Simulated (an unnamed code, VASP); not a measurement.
# AlGaP2 in two plane-wave programs

Aim: how closely do two programs agree when they are given the same cell, functional and k mesh? The cell is taken from a series of runs on this material, whose earlier steps may have relaxed, scaled, displaced or heated it; both programs get it as it stands.

Calculated with the unnamed code; plane waves, with VASP 6.6.1 beside it; PBEsol.

### Step 1. The structure

It takes space group P-4m2 (No. 115, tetragonal). The conventional cell has a = 3.859 Å, b = 3.859 Å, c = 5.452 Å, α = 90.00°, β = 90.00°, γ = 90.00°. Nearest to Al lie 4 P at 2.36 Å. Ga has 4 P at 2.36 Å nearest. Nearest to P lie 2 Ga at 2.36 Å and 2 Al at 2.36 Å. Farther neighbours are not listed.

Structure file:

```xyz
4
Lattice="3.8591 0.0000 0.0000 0.0000 3.8591 0.0000 0.0000 0.0000 5.4523" Properties=species:S:1:pos:R:3 pbc="T T T"
Al    1.9295    1.9295    2.7262
Ga    0.0000    0.0000    0.0000
P     0.0000    1.9295    1.3613
P     1.9295    0.0000    4.0910
```

### Step 2. VASP: zone-centre phonons, PBEsol

Second derivatives magnify differences that forces hide, and they need a tight electronic threshold.

Lines of VASP's logs that name or quote its potential files are left out.

Contents of INCAR:

```
SYSTEM = AlGaP2
PREC = Accurate
ENCUT = 500
EDIFF = 1E-08
NELM = 120
ISMEAR = -1
SIGMA = 0.1
LREAL = .FALSE.
ALGO = Normal
GGA = PS
NELECT = 25.84
NBANDS = 18
LORBIT = 11
LWAVE = .FALSE.
LCHARG = .FALSE.
ISIF = 2
IBRION = 8
LASPH = .TRUE.
GGA_COMPAT = .FALSE.
KPAR = 2
```

Contents of POSCAR:

```
AlGaP2
1.0
    3.8590823441      0.0000000000      0.0000000000
    0.0000000000      3.8590823441      0.0000000000
    0.0000000000      0.0000000000      5.4523478643
Al Ga P
1 1 2
Direct
    0.5000000000      0.5000000000      0.5000000000
    0.0000000000      0.0000000000      0.0000000000
    0.0000000000      0.5000000000      0.2496783549
    0.5000000000      0.0000000000      0.7503216451
```

Contents of KPOINTS:

```
Automatic mesh
0
Gamma
10 10 6
0 0 0
```

Potentials, in the order of the species: Al, Ga_d and P (PBE family, release 64).

The run is started by

```console
$ mpirun -np 2 vasp_std
```

Numbers of over 12 decimals in the logs are rounded to 6 here.

The program printed:

```text
[banner, memory and clock lines left out]
running    2 mpi-ranks, on    1 nodes
 distrk:  each k-point on    1 cores,    2 groups
 distr:  one band on    1 cores,    1 groups

 POSCAR found type information on POSCAR AlGaP
 POSCAR found :  3 types and       4 ions
|                                                                             |
|               ----> ADVICE to this user running VASP <----                  |
|                                                                             |
|     You enforced a specific xc type in the INCAR file but a different       |
|     [... a line on the potential file left out ...]
|     I HOPE YOU KNOW WHAT YOU ARE DOING!                                     |
|                                                                             |

 LDA part: xc-table for (Slater+PW92), standard interpolation
 POSCAR, INCAR and KPOINTS ok, starting setup
 FFT: planning ... GRIDC
 FFT: planning ... GRID_SOFT
 FFT: planning ... GRID
 WAVECAR not read
 entering main loop
       N       E                     dE             d eps       ncg     rms          rms(c)
DAV:   1     0.128172393700E+03    0.12817E+03   -0.11404E+04  3114   0.155E+03
DAV:   2    -0.905674337396E+01   -0.13723E+03   -0.13257E+03  3378   0.325E+02
DAV:   3    -0.217673353522E+02   -0.12711E+02   -0.12507E+02  3664   0.889E+01
DAV:   4    -0.221593999490E+02   -0.39206E+00   -0.38983E+00  4122   0.149E+01
DAV:   5    -0.221662153219E+02   -0.68154E-02   -0.68131E-02  4222   0.188E+00BRMIX: very serious problems
 the old and the new charge density differ
 old charge density:    26.00000 new   25.84000
BRMIX: very serious problems
 the old and the new charge density differ
 old charge density:    26.00000 new   25.84000
    0.590E+00
DAV:   6    -0.216952408959E+02    0.47097E+00   -0.93395E-01  4712   0.151E+01    0.374E+00
DAV:   7    -0.216146259135E+02    0.80615E-01   -0.39632E-01  3722   0.340E+00    0.130E+00
DAV:   8    -0.216102325023E+02    0.43934E-02   -0.34273E-02  4158   0.224E+00    0.290E-01
DAV:   9    -0.216104416554E+02   -0.20915E-03   -0.23279E-03  4314   0.734E-01    0.976E-02
DAV:  10    -0.216104686782E+02   -0.27023E-04   -0.21589E-04  4164   0.114E-01    0.380E-02
DAV:  11    -0.216105232101E+02   -0.54532E-04   -0.65549E-05  3496   0.584E-02    0.107E-02
DAV:  12    -0.216105235226E+02   -0.31243E-06   -0.38993E-06  4386   0.146E-02    0.929E-03
DAV:  13    -0.216105239342E+02   -0.41161E-06   -0.87997E-07  3638   0.551E-03    0.169E-03
DAV:  14    -0.216105239343E+02   -0.13824E-09   -0.74127E-08  4298   0.335E-03
   1 F= -.21610524E+02 E0= -.21598278E+02  d E =-.244920E-01
 Linear response reoptimize wavefunctions to high precision
DAV:   1    -0.216105239571E+02   -0.22769E-07   -0.11148E-08  3732   0.882E-04
DAV:   2    -0.216105239571E+02   -0.44110E-10   -0.66019E-10  2342   0.200E-04
 Linear response DOF=           7
 Linear response progress:
  Degree of freedom:   1/  7
       N       E                     dE             d eps       ncg     rms          rms(c)
RMM:   1    -0.799436104612E-02   -0.79944E-02    0.70556E-03 15305   0.525E-01
RMM:   2    -0.687418301883E-02    0.11202E-02   -0.10206E-03 13236   0.167E-01    0.852E-02
RMM:   3    -0.678784706994E-02    0.86336E-04   -0.17944E-04 14314   0.656E-02    0.461E-02
RMM:   4    -0.680060609495E-02   -0.12759E-04   -0.10291E-04 14405   0.404E-02    0.107E-02
RMM:   5    -0.677883469293E-02    0.21771E-04   -0.74488E-06 14225   0.155E-02    0.270E-03
RMM:   6    -0.677940211482E-02   -0.56742E-06   -0.84784E-07 14028   0.523E-03    0.110E-03
RMM:   7    -0.677731203778E-02    0.20901E-05   -0.29268E-07 14438   0.300E-03    0.280E-04
RMM:   8    -0.677700633038E-02    0.30571E-06   -0.56716E-08 14622   0.121E-03    0.195E-04
RMM:   9    -0.677675777740E-02    0.24855E-06   -0.15470E-08 15048   0.533E-04    0.803E-05
RMM:  10    -0.677703136210E-02   -0.27358E-06   -0.19773E-08 14925   0.281E-04    0.375E-05
RMM:  11    -0.677700828763E-02    0.23074E-07   -0.47550E-08 15284   0.139E-04    0.113E-05
RMM:  12    -0.677699893650E-02    0.93511E-08   -0.32304E-08 15671   0.948E-05    0.867E-06
 first order change of Fermi-energy  -0.15083E-04
 force on displaced ion       1 direction 1 :  -9.302   0.000  -0.000
 Linear response progress:
  Degree of freedom:   2/  7
       N       E                     dE             d eps       ncg     rms          rms(c)
RMM:   1    -0.131710398641E-01   -0.13171E-01   -0.11021E-02 12157   0.617E-01
RMM:   2    -0.843531269253E-02    0.47357E-02   -0.21114E-03  9752   0.229E-01    0.974E-02
RMM:   3    -0.831838840101E-02    0.11692E-03   -0.22223E-04 10853   0.900E-02    0.495E-02
RMM:   4    -0.826094796847E-02    0.57440E-04   -0.63496E-05 10606   0.455E-02    0.120E-02
RMM:   5    -0.825158647945E-02    0.93615E-05   -0.11017E-05 10914   0.170E-02    0.426E-03
[...]
RMM:  16    -0.164942970689E+00    0.10412E-07    0.61637E-07 16640   0.252E-04    0.345E-07
RMM:  17    -0.164942975304E+00   -0.46154E-08    0.62690E-07 16731   0.246E-04    0.364E-07
RMM:  18    -0.164942961457E+00    0.13847E-07    0.69419E-07 16873   0.243E-04    0.259E-07
RMM:  19    -0.164942968643E+00   -0.71858E-08    0.64868E-07 16863   0.242E-04    0.256E-07
RMM:  20    -0.164942961020E+00    0.76233E-08    0.68870E-07 16902   0.241E-04    0.286E-07
[...]
RMM:   7    -0.168697691663E+00   -0.24846E-05   -0.50007E-06 10659   0.951E-03    0.405E-04
RMM:   8    -0.168697337147E+00    0.35452E-06   -0.15348E-06 10910   0.420E-03    0.261E-04
RMM:   9    -0.168696381626E+00    0.95552E-06   -0.63315E-07 10855   0.211E-03    0.634E-05
RMM:  10    -0.168696506646E+00   -0.12502E-06   -0.25589E-07 11196   0.111E-03    0.585E-05
RMM:  11    -0.168696306192E+00    0.20045E-06   -0.28634E-08 11249   0.641E-04    0.210E-05
RMM:  12    -0.168696295783E+00    0.10409E-07   -0.32151E-08 11577   0.426E-04    0.907E-06
RMM:  13    -0.168696295240E+00    0.54336E-09   -0.49435E-09 11793   0.328E-04    0.638E-06
 first order change of Fermi-energy  -0.27962E-05
 force on displaced ion       2 direction 3 :   0.000   0.000 -11.406
 Linear response progress:
  Degree of freedom:   5/  7
       N       E                     dE             d eps       ncg     rms          rms(c)
RMM:   1    -0.541199990771E-01   -0.54120E-01    0.20467E-02 15879   0.128E+00
RMM:   2    -0.500730045509E-01    0.40470E-02   -0.34857E-03 12804   0.372E-01    0.113E-01
RMM:   3    -0.502922307809E-01   -0.21923E-03   -0.42619E-04 13938   0.125E-01    0.551E-02
RMM:   4    -0.506352825439E-01   -0.34305E-03   -0.16001E-04 13934   0.611E-02    0.153E-02
RMM:   5    -0.506549394475E-01   -0.19657E-04   -0.16010E-05 14776   0.225E-02    0.733E-03
RMM:   6    -0.506443289820E-01    0.10610E-04   -0.26894E-06 14191   0.799E-03    0.446E-03
RMM:   7    -0.506504817341E-01   -0.61528E-05   -0.95576E-07 14612   0.361E-03    0.997E-04
RMM:   8    -0.506473945322E-01    0.30872E-05   -0.71813E-07 14804   0.148E-03    0.469E-04
RMM:   9    -0.506465937673E-01    0.80076E-06   -0.66007E-07 15079   0.660E-04    0.241E-04
RMM:  10    -0.506472151688E-01   -0.62140E-06   -0.66923E-07 15113   0.393E-04    0.161E-05
RMM:  11    -0.506471188073E-01    0.96361E-07   -0.69724E-07 15694   0.283E-04    0.811E-06
RMM:  12    -0.506471395454E-01   -0.20738E-07   -0.65424E-07 15700   0.242E-04    0.204E-05
RMM:  13    -0.506471174475E-01    0.22098E-07   -0.64492E-07 15841   0.226E-04    0.304E-06
RMM:  14    -0.506471104452E-01    0.70023E-08   -0.53447E-07 15490   0.219E-04    0.140E-06
RMM:  15    -0.506471145946E-01   -0.41494E-08   -0.74528E-07 15261   0.217E-04    0.902E-07
RMM:  16    -0.506471053430E-01    0.92516E-08   -0.49076E-07 15271   0.216E-04    0.305E-07
RMM:  17    -0.506471126490E-01   -0.73060E-08   -0.69996E-07 15343   0.216E-04    0.300E-07
RMM:  18    -0.506471057925E-01    0.68566E-08   -0.49136E-07 15450   0.216E-04    0.274E-07
RMM:  19    -0.506471121676E-01   -0.63751E-08   -0.73936E-07 15520   0.216E-04    0.257E-07
 first order change of Fermi-energy   0.11704E-04
 force on displaced ion       3 direction 1 : -10.544   0.000  -0.000
 Linear response progress:
  Degree of freedom:   6/  7
       N       E                     dE             d eps       ncg     rms          rms(c)
RMM:   1    -0.536126945076E-01   -0.53613E-01    0.82715E-03 16585   0.178E+00
RMM:   2    -0.490843387238E-01    0.45284E-02   -0.66481E-03 12350   0.509E-01    0.114E-01
RMM:   3    -0.492306606544E-01   -0.14632E-03   -0.61696E-04 14120   0.175E-01    0.528E-02
RMM:   4    -0.495009753964E-01   -0.27031E-03   -0.14816E-04 13993   0.742E-02    0.144E-02
RMM:   5    -0.495350308501E-01   -0.34055E-04   -0.15532E-05 14541   0.265E-02    0.611E-03
RMM:   6    -0.495145593061E-01    0.20472E-04   -0.27872E-06 14407   0.104E-02    0.352E-03
RMM:   7    -0.495179095411E-01   -0.33502E-05   -0.44928E-07 14823   0.358E-03    0.246E-03
RMM:   8    -0.495164882136E-01    0.14213E-05   -0.91957E-08 14368   0.174E-03    0.100E-04
RMM:   9    -0.495152895756E-01    0.11986E-05    0.10396E-07 15106   0.725E-04    0.123E-04
RMM:  10    -0.495152106874E-01    0.78888E-07    0.10710E-07 15229   0.410E-04    0.121E-05
RMM:  11    -0.495152698376E-01   -0.59150E-07    0.11453E-07 15556   0.296E-04    0.753E-06
RMM:  12    -0.495152368050E-01    0.33033E-07    0.10712E-07 15892   0.257E-04    0.335E-06
RMM:  13    -0.495152699322E-01   -0.33127E-07   -0.39469E-08 15982   0.242E-04    0.127E-06
RMM:  14    -0.495152503513E-01    0.19581E-07   -0.33570E-08 15758   0.236E-04    0.526E-07
[...]
RMM:  33    -0.495152664040E-01   -0.11233E-07    0.28370E-07 16754   0.234E-04    0.173E-07
RMM:  34    -0.495152549869E-01    0.11417E-07    0.72290E-08 16789   0.234E-04    0.118E-07
RMM:  35    -0.495152691053E-01   -0.14118E-07    0.17214E-07 16851   0.234E-04    0.272E-07
RMM:  36    -0.495152525064E-01    0.16599E-07    0.10516E-07 16878   0.234E-04    0.151E-07
RMM:  37    -0.495152698481E-01   -0.17342E-07    0.86643E-08 16906   0.234E-04    0.189E-07
RMM:  38    -0.495152554219E-01    0.14426E-07    0.12141E-07 16949   0.234E-04    0.110E-07
RMM:  39    -0.495152673125E-01   -0.11891E-07    0.19660E-07 17001   0.234E-04    0.299E-07
RMM:  40    -0.495152553355E-01    0.11977E-07    0.78043E-08 17023   0.234E-04    0.978E-08
 first order change of Fermi-energy   0.17159E-03
 force on displaced ion       3 direction 2 :   0.000  -9.393  -0.001
 Linear response progress:
  Degree of freedom:   7/  7
       N       E                     dE             d eps       ncg     rms          rms(c)
RMM:   1    -0.607671810893E-01   -0.60767E-01    0.22307E-02 11373   0.164E+00
RMM:   2    -0.563885069145E-01    0.43787E-02   -0.52297E-03  9741   0.436E-01    0.114E-01
RMM:   3    -0.565218411014E-01   -0.13333E-03   -0.62679E-04 10575   0.156E-01    0.524E-02
RMM:   4    -0.567210243340E-01   -0.19918E-03   -0.15322E-04 10528   0.704E-02    0.181E-02
RMM:   5    -0.567724609370E-01   -0.51437E-04   -0.17135E-05 11126   0.291E-02    0.652E-03
RMM:   6    -0.567652412787E-01    0.72197E-05   -0.19718E-06 10587   0.967E-03    0.486E-03
RMM:   7    -0.567652581638E-01   -0.16885E-07   -0.58476E-07 11086   0.416E-03    0.601E-04
RMM:   8    -0.567647066998E-01    0.55146E-06   -0.12508E-07 11058   0.166E-03    0.514E-04
RMM:   9    -0.567646353303E-01    0.71370E-07   -0.97409E-08 11131   0.818E-04    0.705E-05
RMM:  10    -0.567646981357E-01   -0.62805E-07   -0.10213E-07 11563   0.449E-04    0.273E-05
RMM:  11    -0.567646130833E-01    0.85052E-07   -0.10203E-07 11684   0.313E-04    0.726E-06
RMM:  12    -0.567646135344E-01   -0.45110E-09   -0.39103E-08 11679   0.268E-04    0.260E-06
 first order change of Fermi-energy  -0.27767E+00
 force on displaced ion       3 direction 3 :   0.000   0.000 -11.274
 Linear response finished
```

(Part 1 of 2 ends here.)

[Lines on the potential files, build, host, timing and source positions are cut from VASP's logs without a mark.]

[Logs are printed without paths, hosts, clocks, repeated set-up lines and the standing remarks that a program may print on its own settings, such as how far it seeks lower states.]

[Hosts, paths, dates, database ids (printed as entryN), source tags and the programs' standing remarks are cut or masked in the printed files.]

[VASP runs that did not converge can be left out without a line of their own.]
